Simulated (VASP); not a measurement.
# CaGe2Au2 (I4/mmm) in VASP: notebook, part 2 of 2

VASP 6.6.1.

### 3 Single point, PBEsol (18.30 Å³/atom)

This run uses another cell than the first one, of 18.30 Å³/atom.

Contents of INCAR:

```
SYSTEM = CaGe2Au2
PREC = Accurate
ENCUT = 520
EDIFF = 1E-6
ISMEAR = 0
SIGMA = 0.1
LREAL = .False.
LASPH = .True.
NELM = 60
ALGO = Fast
ISIF = 2
LWAVE = .False.
LCHARG = .False.
GGA = PS
NBANDS = 38
```

Contents of KPOINTS:

```
Automatic mesh
0
Gamma
  12 12 12
  0 0 0
```

Contents of POSCAR:

```
CaGe2Au2
1.0
   -2.1223337534      2.1223337534      5.0772524339
    2.1223337534     -2.1223337534      5.0772524339
    2.1223337534      2.1223337534     -5.0772524339
Ca Ge Au
1 2 2
Direct
    0.0000000000      0.0000000000      0.0000000000
    0.3855355273      0.3855355273      0.0000000000
    0.6144644727      0.6144644727      0.0000000000
    0.7500000000      0.2500000000      0.5000000000
    0.2500000000      0.7500000000      0.5000000000
```

Potentials or basis: VASP PAW PBE potentials, release 64 (Ca_sv, Ge_d, Au).

Started as:

```sh
$ cat potpaw_PBE.64/Ca_sv/POTCAR potpaw_PBE.64/Ge_d/POTCAR potpaw_PBE.64/Au/POTCAR > POTCAR
$ mpirun -np 1 vasp_std > vasp.out
```

OUTCAR:

```text
SYSTEM = CaGe2Au2
   PREC = Accurate
   ENCUT = 520
   EDIFF = 1E-6
   ISMEAR = 0
   LREAL = .False.
   LASPH = .True.
   NELM = 60
   ISIF = 2
   GGA = PS

 ion  position               nearest neighbor table
   1  0.000  0.000  0.000-   4 3.31   5 3.31   4 3.31   5 3.31   4 3.31   5 3.31   4 3.31   5 3.31

   2  0.386  0.386  0.000-   3 2.32   4 2.53   5 2.53   5 2.53   4 2.53
   3  0.614  0.614  0.000-   2 2.32   4 2.53   5 2.53   4 2.53   5 2.53
   4  0.750  0.250  0.500-   2 2.53   3 2.53   2 2.53   3 2.53   5 3.00   5 3.00   5 3.00   5 3.00
                             1 3.31   1 3.31   1 3.31   1 3.31
   5  0.250  0.750  0.500-   2 2.53   3 2.53   2 2.53   3 2.53   4 3.00   4 3.00   4 3.00   4 3.00
                             1 3.31   1 3.31   1 3.31   1 3.31

  LATTYP: Found a body centered tetragonal cell.
 ALAT       =     4.2446675068
 C/A-ratio  =     2.3922968882

  Lattice vectors:

 A1 = (  -2.1223337534,   2.1223337534,   5.0772524339)
 A2 = (   2.1223337534,  -2.1223337534,   5.0772524339)
 A3 = (   2.1223337534,   2.1223337534,  -5.0772524339)

Analysis of symmetry for initial positions (statically):
=====================================================================
 Subroutine PRICEL returns:
 Original cell was already a primitive cell.

[... 175 lines left out ...]
  energy without entropy =      -21.97707742  energy(sigma->0) =      -21.97991926

 E-fermi :   7.7995     XC(G=0): -11.6802

 val. band max:        7.7667363073   @ k =  -0.0833  -0.2500   0.0833
 cond. band min:       7.8063005397   @ k =   0.5000   0.5000   0.2500
 fundamental gap:      0.0395642324
 Fermi energy:         7.7995292041

 k-point     1 :       0.0000    0.0000    0.0000
  band No.  band energies     occupation
      1     -32.9579      2.00000
      2     -17.1196      2.00000
      3     -16.9985      2.00000
      4     -16.9985      2.00000
      5     -16.9134      2.00000
      6     -16.9000      2.00000
[... 973 lines left out ...]
     37      12.7895      0.00000
     38      13.2367      0.00000

 [... further k-points ...]
[... 5 lines left out ...]
  --------------------------------------------------------------------------------------
  -------------------------------------------------------------------------------------
  Total        5.6677948      5.6677948      5.6471757      0.0000000      0.0000000      0.0000000
  in kB       99.2678441     99.2678441     98.9067138      0.0000000      0.0000000      0.0000000
  external PRESSURE =      99.1474674 kB  Pullay stress =       0.0000000 kB

 VOLUME and BASIS-vectors are now :
 -----------------------------------------------------------------------------
  energy-cutoff  :      520.00
  volume of cell :       91.48
      direct lattice vectors                 reciprocal lattice vectors
    -2.122333753  2.122333753  5.077252434     0.000000000  0.235589713  0.098478460
     2.122333753 -2.122333753  5.077252434     0.235589713  0.000000000  0.098478460
     2.122333753  2.122333753 -5.077252434     0.235589713  0.235589713  0.000000000

 POSITION                                       TOTAL-FORCE (eV/Angst)
 -----------------------------------------------------------------------------------
      0.00000      0.00000      0.00000         0.000000      0.000000      0.000000
      0.00000      0.00000      3.91492         0.000000      0.000000     -0.002703
      0.00000      0.00000      6.23958        -0.000000     -0.000000      0.002703
     -0.00000      2.12233      2.53863         0.000000      0.000000     -0.000000
      2.12233     -0.00000      2.53863         0.000000      0.000000     -0.000000
 -----------------------------------------------------------------------------------
    total drift:                                0.000000     -0.000000      0.000000

  FREE ENERGIE OF THE ION-ELECTRON SYSTEM (eV)
  ---------------------------------------------------
  free  energy   TOTEN  =       -21.9827610957 eV

  energy  without entropy=      -21.9770774170  energy(sigma->0) =      -21.97991926
```

stdout:

```text
POSCAR found type information on POSCAR CaGeAu
 POSCAR found :  3 types and       5 ions
 scaLAPACK will be used
 -----------------------------------------------------------------------------
|                                                                             |
|                                                                             |
|     You enforced a specific xc type in the INCAR file but a different       |
[... 38 lines left out ...]
WARNING in EDDRMM: call to ZHEGV failed, returncode =   6  3     16
WARNING in EDDRMM: call to ZHEGV failed, returncode =   8  4     21
WARNING in EDDRMM: call to ZHEGV failed, returncode =   6  3     15
WARNING in EDDRMM: call to ZHEGV failed, returncode =   6  3     15
WARNING in EDDRMM: call to ZHEGV failed, returncode =   6  3     35
WARNING in EDDRMM: call to ZHEGV failed, returncode =   6  3     15
WARNING in EDDRMM: call to ZHEGV failed, returncode =   6  3     20
```

It took 54 min on 1 thread of Intel Xeon Platinum 8259CL at 2.50GHz (Skylake/Cascade Lake), shared host; peak memory 0.73 GiB.

What came out:

```yaml
Free_energy: -21.9828 eV
Pressure: 9.9 GPa
Band_gap_on_the_k_mesh: zero (bands 30 and 31 overlap by 3.23 eV)
```

Forces in eV/Å, atoms in the order of the input:
```
Ca   0.000  0.000  0.000
Ge   0.000  0.000 -0.003
Ge   0.000  0.000  0.003
Au   0.000  0.000  0.000
Au   0.000  0.000  0.000
```

Caveat: the cell stands under pressure; the PAW data sets were made with another functional, which shifts forces and pressure a little; spin-orbit coupling is left out, which moves the levels of the heavy elements.

The gap in the log of VASP goes by the Fermi energy; the results here count the filled bands.